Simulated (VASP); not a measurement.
# HoAs (Fm-3m) in VASP: reference runs, part 2 of 2

VASP 6.6.1. Earlier steps stand in the parts before.

## 3. Single point, PBE, collinear spin, ferromagnetic start (atoms moved at random, drawn with an rms of 0.05 Å)

The input, INCAR:

```
  PREC = Accurate
  ENCUT = 520
  EDIFF = 1E-7
  ISMEAR = -1
  SIGMA = 0.05
  LREAL = False
  LASPH = True
  NELM = 100
  ALGO = Normal
  ISIF = 2
  LWAVE = False
  LCHARG = True
  ISPIN = 2
  MAGMOM = 4 0
  LORBIT = 11
  LMAXMIX = 6
  GGA = PE
  LELF = True
  LVHAR = True
  NBANDS = 24
```

The input, KPOINTS:

```
regular mesh
0
Gamma
  8 8 8
```

The input, POSCAR:

```
HoAs
1.0
    0.0000000000      2.8845000000      2.8845000000
    2.8845000000      0.0000000000      2.8845000000
    2.8845000000      2.8845000000      0.0000000000
Ho As
1 1
Direct
    0.5146000000      0.4936440000      0.4864690000
    0.0050740000      0.0067990000     -0.0002130000
```

Potentials or basis: VASP PAW PBE potentials, release 64 (Ho, As).

Command:

```sh
cat potpaw_PBE.64/Ho/POTCAR potpaw_PBE.64/As/POTCAR > POTCAR
mpirun -np 1 vasp_std > vasp.out
```

OUTCAR:

```text
PREC = Accurate
   ENCUT = 520
   EDIFF = 1E-7
   ISMEAR = -1
   LREAL = False
   LASPH = True
   NELM = 100
   ISIF = 2
   ISPIN = 2
   LORBIT = 11
   GGA = PE

 ion  position               nearest neighbor table
   1  0.515  0.494  0.486-   2 2.81   2 2.87   2 2.88   2 2.90   2 2.90   2 2.96
   2  0.005  0.007  1.000-   1 2.81   1 2.87   1 2.88   1 2.90   1 2.90   1 2.96

  LATTYP: Found a face centered cubic cell.
 ALAT       =     5.7690000000

  Lattice vectors:

 A1 = (   0.0000000000,   2.8845000000,   2.8845000000)
 A2 = (   2.8845000000,   0.0000000000,   2.8845000000)
 A3 = (   2.8845000000,   2.8845000000,   0.0000000000)

Analysis of symmetry for initial positions (statically):
=====================================================================
 Subroutine PRICEL returns:
 Original cell was already a primitive cell.

 Routine SETGRP: Setting up the symmetry group for a
 face centered cubic supercell.

 Subroutine GETGRP returns: Found  1 space group operations
 (whereof  1 operations were pure point group operations)
 out of a pool of 48 trial point group operations.

The static configuration has the point symmetry C_1 .

Analysis of symmetry for dynamics (positions and initial velocities):
=====================================================================
 Subroutine PRICEL returns:
 Original cell was already a primitive cell.

 Routine SETGRP: Setting up the symmetry group for a
 face centered cubic supercell.

 Subroutine GETGRP returns: Found  1 space group operations
 (whereof  1 operations were pure point group operations)
 out of a pool of 48 trial point group operations.

The dynamic configuration has the point symmetry C_1 .

Analysis of structural, dynamic, and magnetic symmetry:
=====================================================================
 Subroutine PRICEL returns:
 Original cell was already a primitive cell.

 Routine SETGRP: Setting up the symmetry group for a
 face centered cubic supercell.

 Subroutine GETGRP returns: Found  1 space group operations
 (whereof  1 operations were pure point group operations)
 out of a pool of 48 trial point group operations.

The overall configuration has the point symmetry C_1 .

 Subroutine INISYM returns: Found  1 space group operations
 (whereof  1 operations are pure point group operations),
 and found     1 'primitive' translations

----------------------------------------------------------------------------------------

                                     Primitive cell

  volume of cell :      48.0000

  direct lattice vectors                    reciprocal lattice vectors
     0.000000000  2.884500000  2.884500000    -0.173340267  0.173340267  0.173340267
     2.884500000  0.000000000  2.884500000     0.173340267 -0.173340267  0.173340267
     2.884500000  2.884500000  0.000000000     0.173340267  0.173340267 -0.173340267

  length of vectors
     4.079299021  4.079299021  4.079299021     0.300234149  0.300234149  0.300234149

  position of ions in fractional coordinates (direct lattice)
     0.514600000  0.493644000  0.486469000
     0.005074000  0.006799000  0.999787000

  ion indices of the primitive-cell ions
   primitive index   ion index
                 1           1
                 2           2

[... 66 lines left out ...]
   LNONCOLLINEAR =      F non collinear calculations
   LSORBIT =      F    spin-orbit coupling
   LASPH  =      T    aspherical Exc in radial PAW
   ENCUT  =  520.0 eV  38.22 Ry    6.18 a.u.   7.58  7.58  7.58*2*pi/ulx,y,z
   NELM   =    100;   NELMIN=  2; NELMDL= -5     # of ELM steps
   EDIFF  = 0.1E-06   stopping-criterion for ELM
   LREAL  =      F    real-space projection
   EDIFFG = 0.1E-05   stopping-criterion for IOM
   NSW    =      0    number of steps for IOM
   IBRION =     -1    ionic relax: 0-MD 1-quasi-New 2-CG
   NFREE  =      0    steps in history (QN), initial steepest desc. (CG)
   ISIF   =      2    stress and relaxation
   ISYM   =      2    0-nonsym 1-usesym 2-fastsym
   POTIM  = 0.5000    time-step for ionic-motion
   TEBEG  =    0.0;   TEEND  =   0.0 temperature during run
   PSTRESS=    0.0 pullay stress
   NELECT =      26.0000    total number of electrons
   NUPDOWN=      -1.0000    fix difference up-down
   EMIN   =  10.00;   EMAX   =-10.00  energy-range for DOS
   EFERMI =   0.00;   METHOD = LEGACY
   ISMEAR =    -1;   SIGMA  =   0.05  broadening in eV -4-tet -1-fermi 0-gaus
   EFERMI_NEDOS =   21; number of points for ismear=-14 and -15
   IALGO  =     38    algorithm
   IMIX   =      4    mixing-type and parameters
     AMIX     =   0.40;   BMIX     =  1.00
     AMIX_MAG =   1.60;   BMIX_MAG =  1.00
  volume/ion in A,a.u.               =      24.00       161.96
  Fermi-wavevector in a.u.,A,eV,Ry     =   1.334500  2.521840 24.230501  1.780892
  Thomas-Fermi vector in A             =   2.463277
   LORBIT       =     11    0 simple, 1 ext, 2 COOP (PROOUT), +10 PAW based schemes
   GGA     = PE    functional components
   LHFCALC =     F    Hartree Fock is set to
   AEXX    =    0.0000 exact exchange contribution
   IVDW    =     0    specifies the selected vdW correction
   LEPSILON=     F    determine dielectric tensor
   LRPA    =     F    only Hartree local field effects (RPA)
 spin polarized calculation
  energy-cutoff  :      520.00
  volume of cell :       48.00
 maximum number of plane-waves:      1308
   NGX = 15   NGY = 15   NGZ = 15

 number of electron      26.0000000 magnetization       3.8670416

 Free energy of the ion-electron system (eV)
  ---------------------------------------------------
  ext. energy  EPLUGINS =         0.00000000
  ---------------------------------------------------
  free energy    TOTEN  =       -14.00029018 eV

  energy without entropy =      -13.98435660  energy(sigma->0) =      -13.99232339

 E-fermi :   3.2643     XC(G=0): -10.4399

 val. band max:        3.2142401362   @ k =   0.2500   0.2500   0.0000
 cond. band min:       3.3171261948   @ k =   0.0000   0.5000   0.5000
 fundamental gap:      0.1028860586
 Fermi energy:         3.2642606046

 spin component 1

 k-point     1 :       0.0000    0.0000    0.0000
  band No.  band energies     occupation
      1     -44.8651      1.00000
      2     -19.6438      1.00000
      3     -19.6407      1.00000
      4     -19.6404      1.00000
      5      -7.5126      1.00000
      6      -0.4308      1.00000
[... 637 lines left out ...]
     23      14.1017      0.00000
     24      14.8786      0.00000

 [... further k-points ...]

 spin component 2

 k-point     1 :       0.0000    0.0000    0.0000
  band No.  band energies     occupation
      1     -43.1751      1.00000
      2     -18.4430      1.00000
      3     -18.4405      1.00000
      4     -18.4402      1.00000
      5      -7.4435      1.00000
      6       2.4201      1.00000
[... 637 lines left out ...]
     23      14.4806      0.00000
     24      15.2052      0.00000

 [... further k-points ...]

------------------------ aborting loop because EDIFF is reached ----------------------------------------

  FORCE on cell =-STRESS in cart. coord.  units (eV):
  Direction    XX          YY          ZZ          XY          YZ          ZX
  --------------------------------------------------------------------------------------
  -------------------------------------------------------------------------------------
  Total        0.9737621      0.8019958      0.8036414     -0.0092613     -0.0015660     -0.0087073
  in kB       32.5028794     26.7695494     26.8244762     -0.3091293     -0.0522720     -0.2906382
  external PRESSURE =      28.6989683 kB  Pullay stress =       0.0000000 kB

 VOLUME and BASIS-vectors are now :
 -----------------------------------------------------------------------------
  energy-cutoff  :      520.00
  volume of cell :       48.00
      direct lattice vectors                 reciprocal lattice vectors
     0.000000000  2.884500000  2.884500000    -0.173340267  0.173340267  0.173340267
     2.884500000  0.000000000  2.884500000     0.173340267 -0.173340267  0.173340267
     2.884500000  2.884500000  0.000000000     0.173340267  0.173340267 -0.173340267

 POSITION                                       TOTAL-FORCE (eV/Angst)
 -----------------------------------------------------------------------------------
      2.82714      2.88758      2.90828         0.389973      0.052851      0.050684
      2.90350      2.89852      0.03425        -0.389973     -0.052851     -0.050684
 -----------------------------------------------------------------------------------
    total drift:                               -0.000300      0.000121      0.000304

  FREE ENERGIE OF THE ION-ELECTRON SYSTEM (eV)
  ---------------------------------------------------
  free  energy   TOTEN  =       -14.0002901811 eV

  energy  without entropy=      -13.9843565979  energy(sigma->0) =      -13.99232339

 total charge

# of ion       s       p       d       f       tot
--------------------------------------------------
    1        2.063   5.753   0.494  10.146  18.456
    2        1.210   1.660   0.014   0.000   2.884
--------------------------------------------------
tot          3.274   7.413   0.507  10.146  21.340

 magnetization (x)

# of ion       s       p       d       f       tot
--------------------------------------------------
    1        0.003  -0.026   0.043   3.705   3.724
    2       -0.002   0.008   0.002   0.000   0.008
--------------------------------------------------
tot          0.001  -0.019   0.045   3.705   3.732
```

stdout:

```text
POSCAR found type information on POSCAR HoAs
 POSCAR found :  2 types and       2 ions
 scaLAPACK will be used
 LDA part: xc-table for (Slater+PW92), standard interpolation
 POSCAR, INCAR and KPOINTS ok, starting setup
 FFT: planning ... GRIDC
 FFT: planning ... GRID_SOFT
 FFT: planning ... GRID
 WAVECAR not read
 entering main loop
```

Run time: 27 min. Hardware: 1 thread of Intel Xeon Platinum 8488C (Sapphire Rapids), shared host; peak memory 0.6 GiB.

Results:

```
Free energy                                           : -14.0003 eV
Pressure                                              : 2.9 GPa
Largest force                                         : 0.397 eV/Å
Band gap on the k mesh                                : none (metal or under the smearing width)
Net moment                                            : 3.87 μB per cell
Site moments                                          : Ho +3.72; As +0.01 μB
Valence electrons inside the program's atomic spheres : Ho 18.46; As 2.88
```

Forces in eV/Å, atoms in the order of the input:
```
Ho   0.390  0.053  0.051
As  -0.390 -0.053 -0.051
```

Stress tensor (GPa, compression positive):
```
 3.25 -0.03 -0.03
-0.03  2.68 -0.01
-0.03 -0.01  2.68
```

Levels at points of the mesh, in eV from the Fermi level:
Spin up:
```tsv
k point	band 13	band 14	band 15	band 16	band 17	band 18
(0.00, 0.00, 0.00)	1.02	1.03	1.04	2.05	2.13	2.13
(0.50, 0.00, 0.00)	-2.65	-1.62	-1.61	4.31	4.72	4.73
(0.00, 0.50, 0.00)	-2.65	-1.62	-1.61	4.32	4.72	4.73
(0.00, 0.00, 0.50)	-2.65	-1.62	-1.61	4.32	4.72	4.73
(0.50, 0.50, 0.50)	-2.65	-1.62	-1.62	4.32	4.72	4.72
(0.50, 0.50, 0.00)	-2.38	-0.34	-0.16	0.24	4.09	4.22
(0.00, 0.50, 0.50)	-2.38	-0.17	-0.15	0.05	4.09	4.22
(0.50, 0.00, 0.50)	-2.38	-0.34	-0.16	0.24	4.09	4.22
```
Spin down:
| k point | band 9 | band 10 | band 11 | band 12 | band 13 | band 14 |
| --- | --- | --- | --- | --- | --- | --- |
| (0.00, 0.00, 0.00) | -0.41 | -0.40 | -0.40 | 0.59 | 1.59 | 1.60 |
| (0.50, 0.00, 0.00) | -0.91 | -0.91 | -0.84 | 0.14 | 0.18 | 0.18 |
| (0.00, 0.50, 0.00) | -0.91 | -0.91 | -0.84 | 0.14 | 0.18 | 0.18 |
| (0.00, 0.00, 0.50) | -0.91 | -0.91 | -0.84 | 0.14 | 0.18 | 0.18 |
| (0.50, 0.50, 0.50) | -0.91 | -0.91 | -0.84 | 0.14 | 0.18 | 0.18 |
| (0.50, 0.50, 0.00) | -0.90 | -0.33 | -0.29 | 0.17 | 0.25 | 0.60 |
| (0.00, 0.50, 0.50) | -0.91 | -0.28 | -0.27 | 0.16 | 0.27 | 0.60 |
| (0.50, 0.00, 0.50) | -0.91 | -0.33 | -0.29 | 0.16 | 0.25 | 0.60 |

Caveat: the magnetic or orbital state may not be the lowest; spin-orbit coupling is left out, which moves the levels of the heavy elements; without U or exact exchange the f levels are misplaced, which can shift volumes.
